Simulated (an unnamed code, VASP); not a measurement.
# Cross-check of YSi2Ni2 between VASP and the unnamed code

Aim: how closely do two programs agree when they are given the same cell, functional and k mesh? The cell is taken from a series of VASP runs on this material, whose earlier steps may have relaxed, scaled or displaced it; both programs get it as it stands.

Calculated with the unnamed code; plane waves, with VASP 6.6.1 beside it; relaxation of cell and atoms at PBEsol.

## Step 1: Starting point

The structure is tetragonal, space group I4/mmm (No. 139). Conventional cell: a = 3.926 Å, b = 3.926 Å, c = 9.447 Å, α = 90.00°, β = 90.00°, γ = 90.00°. Nearest to Y lie 10 Si at 3.03 to 3.52 Å and 8 Ni at 3.07 Å. Ni has 4 Si at 2.28 Å and 4 Ni at 2.78 Å and 4 Y at 3.07 Å nearest. Si has 4 Ni at 2.28 Å and 1 Si at 2.41 Å and 5 Y at 3.03 to 3.52 Å nearest. Farther neighbours are not listed.

Coordinates:

```cif
data_structure
_symmetry_space_group_name_H-M 'I4/mmm'
_symmetry_Int_Tables_number 139
_cell_length_a 3.9256
_cell_length_b 3.9256
_cell_length_c 9.4468
_cell_angle_alpha 90.000
_cell_angle_beta 90.000
_cell_angle_gamma 90.000
_cell_volume 145.58
loop_
_atom_site_label
_atom_site_type_symbol
_atom_site_symmetry_multiplicity
_atom_site_Wyckoff_symbol
_atom_site_fract_x
_atom_site_fract_y
_atom_site_fract_z
_atom_site_occupancy
Y1 Y 2 a 0.00000 0.00000 0.00000 1
Ni1 Ni 4 d 0.50000 0.00000 0.25000 1
Si1 Si 4 e 0.50000 0.50000 0.12739 1
```

## Step 2: VASP: relaxation of cell and atoms, PBEsol

The relaxed volume is the usual yardstick between codes: its relative difference is about their pressure difference at one cell divided by the bulk modulus.

Lines of VASP's logs that name or quote its potential files are left out.

INCAR

```
SYSTEM = YSi2Ni2
PREC = Accurate
ENCUT = 450
EDIFF = 1E-06
NELM = 100
ISMEAR = 1
SIGMA = 0.15
LREAL = .FALSE.
ALGO = Normal
GGA = PS
NBANDS = 30
ISPIN = 2
MAGMOM = 0 1 1 0 0
LASPH = .TRUE.
LMAXMIX = 4
LORBIT = 11
LWAVE = .FALSE.
LCHARG = .FALSE.
KPAR = 8
IBRION = 2
NSW = 50
ISIF = 3
EDIFFG = -0.006
```

POSCAR

```
YSi2Ni2
1.0
   -1.9627919487      1.9627919487      4.7234243003
    1.9627919487     -1.9627919487      4.7234243003
    1.9627919487      1.9627919487     -4.7234243003
Y Ni Si
1 2 2
Direct
    0.0000000000      0.0000000000      0.0000000000
    0.2500000000      0.7500000000      0.5000000000
    0.7500000000      0.2500000000      0.5000000000
    0.6273899107      0.6273899107      0.0000000000
    0.3726100893      0.3726100893      0.0000000000
```

KPOINTS

```
Automatic mesh
0
Gamma
10 10 10
0 0 0
```

PAW data sets: Y_sv, Ni and Si (PBE family, release 64).

On the command line:

```bash
$ mpirun -np 8 vasp_std
```

Numbers of over 12 decimals in the logs are rounded to 6 here.

What it wrote:

```text
[banner, memory and clock lines left out]
running    8 mpi-ranks, on    1 nodes
 distrk:  each k-point on    1 cores,    8 groups
 distr:  one band on    1 cores,    1 groups

 POSCAR found type information on POSCAR Y NiSi
 POSCAR found :  3 types and       5 ions
|                                                                             |
|           W    W    AA    RRRRR   N    N  II  N    N   GGGG   !!!           |
|           W    W   A  A   R    R  NN   N  II  NN   N  G    G  !!!           |
|           W    W  A    A  R    R  N N  N  II  N N  N  G       !!!           |
|           W WW W  AAAAAA  RRRRR   N  N N  II  N  N N  G  GGG   !            |
|           WW  WW  A    A  R   R   N   NN  II  N   NN  G    G                |
|           W    W  A    A  R    R  N    N  II  N    N   GGGG   !!!           |
|                                                                             |
|     For optimal performance we recommend to set                             |
|       NCORE = 2 up to number-of-cores-per-socket                            |
|     NCORE specifies how many cores store one orbital (NPAR=cpu/NCORE).      |
|     This setting can greatly improve the performance of VASP for DFT.       |
|     The default, NCORE=1 might be grossly inefficient on modern             |
|     multi-core architectures or massively parallel machines. Do your        |
|     Unfortunately you need to use the default for GW and RPA                |
|     calculations (for HF NCORE is supported but not extensively tested      |
|     yet).                                                                   |
|                                                                             |

|                                                                             |
|               ----> ADVICE to this user running VASP <----                  |
|                                                                             |
|     You enforced a specific xc type in the INCAR file but a different       |
|     [... a line on the potential file left out ...]
|     I HOPE YOU KNOW WHAT YOU ARE DOING!                                     |
|                                                                             |

 LDA part: xc-table for (Slater+PW92), standard interpolation
 POSCAR, INCAR and KPOINTS ok, starting setup
 FFT: planning ... GRIDC
 FFT: planning ... GRID_SOFT
 FFT: planning ... GRID
 WAVECAR not read
 entering main loop
       N       E                     dE             d eps       ncg     rms          rms(c)
DAV:   1     0.221273642308E+03    0.22127E+03   -0.15808E+04 12240   0.128E+03
DAV:   2    -0.237470653680E+02   -0.24502E+03   -0.23380E+03 12570   0.309E+02
DAV:   3    -0.392303839994E+02   -0.15483E+02   -0.15008E+02 14812   0.831E+01
DAV:   4    -0.399076274802E+02   -0.67724E+00   -0.67237E+00 18354   0.147E+01
DAV:   5    -0.399200460855E+02   -0.12419E-01   -0.12413E-01 15202   0.188E+00    0.418E+01
DAV:   6    -0.491802483407E+02   -0.92602E+01   -0.88346E+01 14672   0.143E+02    0.371E+01
DAV:   7    -0.351220030725E+02    0.14058E+02   -0.36312E+01 15506   0.945E+01    0.162E+01
DAV:   8    -0.359436266038E+02   -0.82162E+00   -0.66404E+00 19456   0.258E+01    0.156E+01
DAV:   9    -0.351916328960E+02    0.75199E+00   -0.32672E+00 15594   0.252E+01    0.508E+00
DAV:  10    -0.352402568785E+02   -0.48624E-01   -0.17905E-01 17028   0.443E+00    0.277E+00
DAV:  11    -0.352272939559E+02    0.12963E-01   -0.40230E-02 16794   0.264E+00    0.125E+00
DAV:  12    -0.352272309756E+02    0.62980E-04   -0.55743E-03 16396   0.473E-01    0.626E-01
DAV:  13    -0.352258579055E+02    0.13731E-02   -0.14822E-03 18810   0.476E-01    0.243E-01
DAV:  14    -0.352257874276E+02    0.70478E-04   -0.40642E-04 18604   0.206E-01    0.124E-01
DAV:  15    -0.352257212996E+02    0.66128E-04   -0.12643E-04 17880   0.149E-01    0.409E-02
DAV:  16    -0.352257229182E+02   -0.16186E-05   -0.20039E-05 14168   0.256E-02    0.306E-02
DAV:  17    -0.352257194001E+02    0.35181E-05   -0.59956E-06 13834   0.347E-02    0.712E-03
DAV:  18    -0.352257195610E+02   -0.16094E-06   -0.12652E-06  8214   0.105E-02
   1 F= -.35225720E+02 E0= -.35225281E+02  d E =-.352257E+02  mag=     0.0001
[...]
2 F= -.35225643E+02 E0= -.35225197E+02  d E =0.761414E-04  mag=     0.0000
[...]
3 F= -.35225721E+02 E0= -.35225280E+02  d E =-.121265E-05  mag=    -0.0000
[...]
4 F= -.35225721E+02 E0= -.35225282E+02  d E =-.149860E-05  mag=    -0.0000
 curvature:  -0.01 expect dE=-0.159E-06 dE for cont linesearch -0.151E-06
 ZBRENT: interpolating
 opt :   0.0509  next Energy=   -35.225722 (dE=-0.203E-05)
 bond charge predicted
       N       E                     dE             d eps       ncg     rms          rms(c)
DAV:   1    -0.352257221009E+02   -0.82445E-06   -0.10207E-05 13858   0.382E-02    0.125E-02
DAV:   2    -0.352257260471E+02   -0.39462E-05   -0.30017E-05 14744   0.843E-02    0.211E-02
DAV:   3    -0.352257206344E+02    0.54127E-05   -0.14973E-05 14290   0.613E-02    0.226E-03
DAV:   4    -0.352257205876E+02    0.46807E-07   -0.40169E-07  6636   0.344E-03
   5 F= -.35225721E+02 E0= -.35225281E+02  d E =-.102657E-05  mag=     0.0000
 curvature:  -0.03 expect dE=-0.153E-07 dE for cont linesearch -0.195E-08
 trial: gam= 0.03358 g(F)=  0.223E-06 g(S)=  0.376E-06 ort =-0.278E-05 (trialstep = 0.810E+00)
 search vector abs. value=  0.526E-06
 reached required accuracy - stopping structural energy minimisation
```

Hardware: 8 MPI ranks of AMD EPYC 7R43 (Zen 3), shared host.

OUTCAR, selected parts (step 2):

```text
ion  position               nearest neighbor table
   1  0.000  0.000  0.000-   4 3.03   4 3.03   5 3.03   4 3.03   5 3.03   5 3.03   4 3.03   5 3.03
                             2 3.07   3 3.07   3 3.07   2 3.07   3 3.07   2 3.07   2 3.07   3 3.07
   2  0.250  0.750  0.500-   5 2.28   4 2.28   5 2.28   4 2.28   3 2.78   3 2.78   3 2.78   3 2.78
                             1 3.07   1 3.07   1 3.07   1 3.07
   3  0.750  0.250  0.500-   5 2.28   4 2.28   5 2.28   4 2.28   2 2.78   2 2.78   2 2.78   2 2.78
                             1 3.07   1 3.07   1 3.07   1 3.07
   4  0.627  0.627  0.000-   2 2.28   3 2.28   2 2.28   3 2.28   5 2.41   1 3.03   1 3.03   1 3.03
                             1 3.03   1 3.52
   5  0.373  0.373  0.000-   2 2.28   3 2.28   2 2.28   3 2.28   4 2.41   1 3.03   1 3.03   1 3.03
                             1 3.03   1 3.52

  LATTYP: Found a body centered tetragonal cell.
 ALAT       =     3.9255838974
 C/A-ratio  =     2.4064824106

 Subroutine GETGRP returns: Found 16 space group operations
 (whereof 16 operations were pure point group operations)

The static configuration has the point symmetry D_4h.

 Found    102 irreducible k-points:

   k-points           NKPTS =    102   k-points in BZ     NKDIM =    102   number of bands    NBANDS=     30

   dimension x,y,z NGX =    40 NGY =   40 NGZ =   40
   dimension x,y,z NGXF=    80 NGYF=   80 NGZF=   80

   ENCUT  =  450.0 eV  33.07 Ry    5.75 a.u.   9.48  9.48  9.48*2*pi/ulx,y,z

   NELECT =      39.0000    total number of electrons

 k-points in reciprocal lattice and weights: Automatic mesh
   0.00000000  0.00000000  0.00000000       0.001
   0.10000000  0.00000000 -0.00000000       0.008
   0.20000000  0.00000000 -0.00000000       0.008
   0.30000000  0.00000000 -0.00000000       0.008
   0.40000000 -0.00000000  0.00000000       0.008
   0.50000000  0.00000000  0.00000000       0.004
   0.10000000  0.10000000 -0.00000000       0.008
   0.20000000  0.10000000  0.00000000       0.016
   0.30000000  0.10000000 -0.00000000       0.016
[...]
-0.40000000 -0.40000000  0.40000000       0.002
   0.50000000  0.50000000  0.50000000       0.001

 average (electrostatic) potential at core
       1 -31.7346       2 -83.2746       3 -83.2746       4 -80.6431       5 -80.6431

 E-fermi :   7.9610

 spin component 1
 k-point     1 :       0.0000    0.0000    0.0000
  band No.  band energies     occupation
    ...
     16       6.4852      1.00000
     17       6.6710      1.00000
     18       6.6710      1.00000
     19       7.1151      1.00000
     20       7.4311      1.00000
     21       9.8739     -0.00000
     22       9.8739     -0.00000
     23      11.0611      0.00000
     24      11.6055      0.00000
     25      12.6256      0.00000
    ...

 k-point     2 :       0.1000    0.0000   -0.0000
  band No.  band energies     occupation
    ...
     16       6.4439      1.00000
     17       6.5197      1.00000
     18       6.5800      1.00000
     19       7.3483      1.00000
     20       7.4041      1.00000
     21       9.4341     -0.00000
     22       9.8067     -0.00000
     23      11.6760      0.00000
     24      11.9738      0.00000
     25      12.3448      0.00000
    ...

 k-point     3 :       0.2000    0.0000   -0.0000
  band No.  band energies     occupation
    ...
     16       6.3195      1.00000
     17       6.3298      1.00000
     18       6.6129      1.00000
     19       7.4111      1.00000
     20       7.7549      1.03266
     21       8.9276     -0.00000
     22       9.9197     -0.00000
     23      11.6212      0.00000
     24      12.6877      0.00000
     25      12.9977      0.00000
    ...

 k-point     4 :       0.3000    0.0000   -0.0000
  band No.  band energies     occupation
    ...
     16       6.1371      1.00000
     17       6.2281      1.00000
     18       6.6519      1.00000
     19       7.7674      1.03484
     20       7.9281      0.68081
     21       8.9758     -0.00000
     22      10.4013     -0.00000
     23      11.0717      0.00000
     24      12.5307      0.00000
     25      12.7040      0.00000
    ...

 k-point     5 :       0.4000   -0.0000    0.0000
  band No.  band energies     occupation
    ...
     15       5.8713      1.00000
     16       5.9291      1.00000
     17       6.1865      1.00000
     18       6.5867      1.00000
     19       7.8045      1.02908
     20       8.5102     -0.00000
     21       9.6505     -0.00000
     22      10.3254     -0.00000
     23      11.2614      0.00000
     24      11.5636      0.00000
    ...

 k-point     6 :       0.5000    0.0000    0.0000
  band No.  band energies     occupation
    ...
     15       5.7848      1.00000
     16       5.8129      1.00000
     17       6.1734      1.00000
     18       6.5544      1.00000
     19       7.7410      1.02909
     20       9.3421     -0.00000
     21       9.5437     -0.00000
     22      10.5294     -0.00000
     23      10.5898     -0.00000
     24      11.8822      0.00000
    ...

  Total       -0.0002474     -0.0002474      0.0062366      0.0000000      0.0000000      0.0000000
  in kB       -0.0054471     -0.0054471      0.1372864      0.0000000      0.0000000      0.0000000
  external PRESSURE =       0.0421307 kB  Pullay stress =       0.0000000 kB

  energy-cutoff  :      450.00
  volume of cell :       72.78
      direct lattice vectors                 reciprocal lattice vectors
    -1.962733270  1.962733270  4.723297246     0.000000000  0.254746790  0.105858254
     1.962733270 -1.962733270  4.723297246     0.254746790  0.000000000  0.105858254
     1.962733270  1.962733270 -4.723297246     0.254746790  0.254746790  0.000000000

 POSITION                                       TOTAL-FORCE (eV/Angst)
 -----------------------------------------------------------------------------------
      0.00000      0.00000      0.00000        -0.000000     -0.000000     -0.000000
      1.96273      0.00000      2.36165        -0.000000     -0.000000     -0.000000
      0.00000      1.96273      2.36165        -0.000000     -0.000000     -0.000000
      0.00000      0.00000      5.92669        -0.000000     -0.000000     -0.001520
      0.00000      0.00000      3.51990         0.000000      0.000000      0.001520
 -----------------------------------------------------------------------------------
    total drift:                                0.000000     -0.000000     -0.000000

  FREE ENERGIE OF THE ION-ELECTRON SYSTEM (eV)
  ---------------------------------------------------
  free  energy   TOTEN  =       -35.2257205876 eV

  energy  without entropy=      -35.2244028994  energy(sigma->0) =      -35.22528136

 reached required accuracy - stopping structural energy minimisation

 total charge
# of ion       s       p       d       f       tot
--------------------------------------------------
    1        2.174   6.407   1.070   0.045   9.696
    2        0.508   0.592   8.443   0.000   9.544
    3        0.508   0.592   8.443   0.000   9.544
    4        0.752   0.937   0.000   0.000   1.690
    5        0.752   0.937   0.000   0.000   1.690
--------------------------------------------------
tot          4.695   9.467  17.957   0.045  32.163

 magnetization (x)
# of ion       s       p       d       f       tot
--------------------------------------------------
    1       -0.000   0.000  -0.000   0.000  -0.000
    2        0.000   0.000   0.000   0.000   0.000
    3        0.000   0.000   0.000   0.000   0.000
    4       -0.000   0.000   0.000   0.000  -0.000
    5       -0.000   0.000   0.000   0.000  -0.000
--------------------------------------------------
tot          0.000   0.000   0.000   0.000   0.000

[... 2 further parts left out ...]
```

CONTCAR:

```
YSi2Ni2
   1.00000000000000
    -1.9627332704349536    1.9627332704349536    4.7232972460420211
     1.9627332704349536   -1.9627332704349536    4.7232972460420211
     1.9627332704349536    1.9627332704349536   -4.7232972460420211
  Y               Ni              Si
     1     2     2
Direct
     0.0000000000000000    0.0000000000000000    0.0000000000000000
     0.2500000000000000    0.7500000000000000    0.5000000000000000
     0.7500000000000000    0.2500000000000000    0.5000000000000000
     0.6273895148267039    0.6273895148267039    0.0000000000000000
     0.3726104851732960    0.3726104851732960    0.0000000000000000
```

The moments of VASP's start collapse, so its state is non-magnetic. The run keeps the 16 symmetry operations of its start, so it cannot find a distortion of lower symmetry.

(Continued in part 2 of 2.)

[Lines on the potential files, build, host, timing and source positions are cut from VASP's logs without a mark.]

[Logs are printed without paths, hosts, clocks, repeated set-up lines and the standing remarks that a program may print on its own settings, such as how far it seeks lower states.]

[Hosts, paths, dates, database ids (printed as entryN), source tags and the programs' standing remarks are cut or masked in the printed files.]
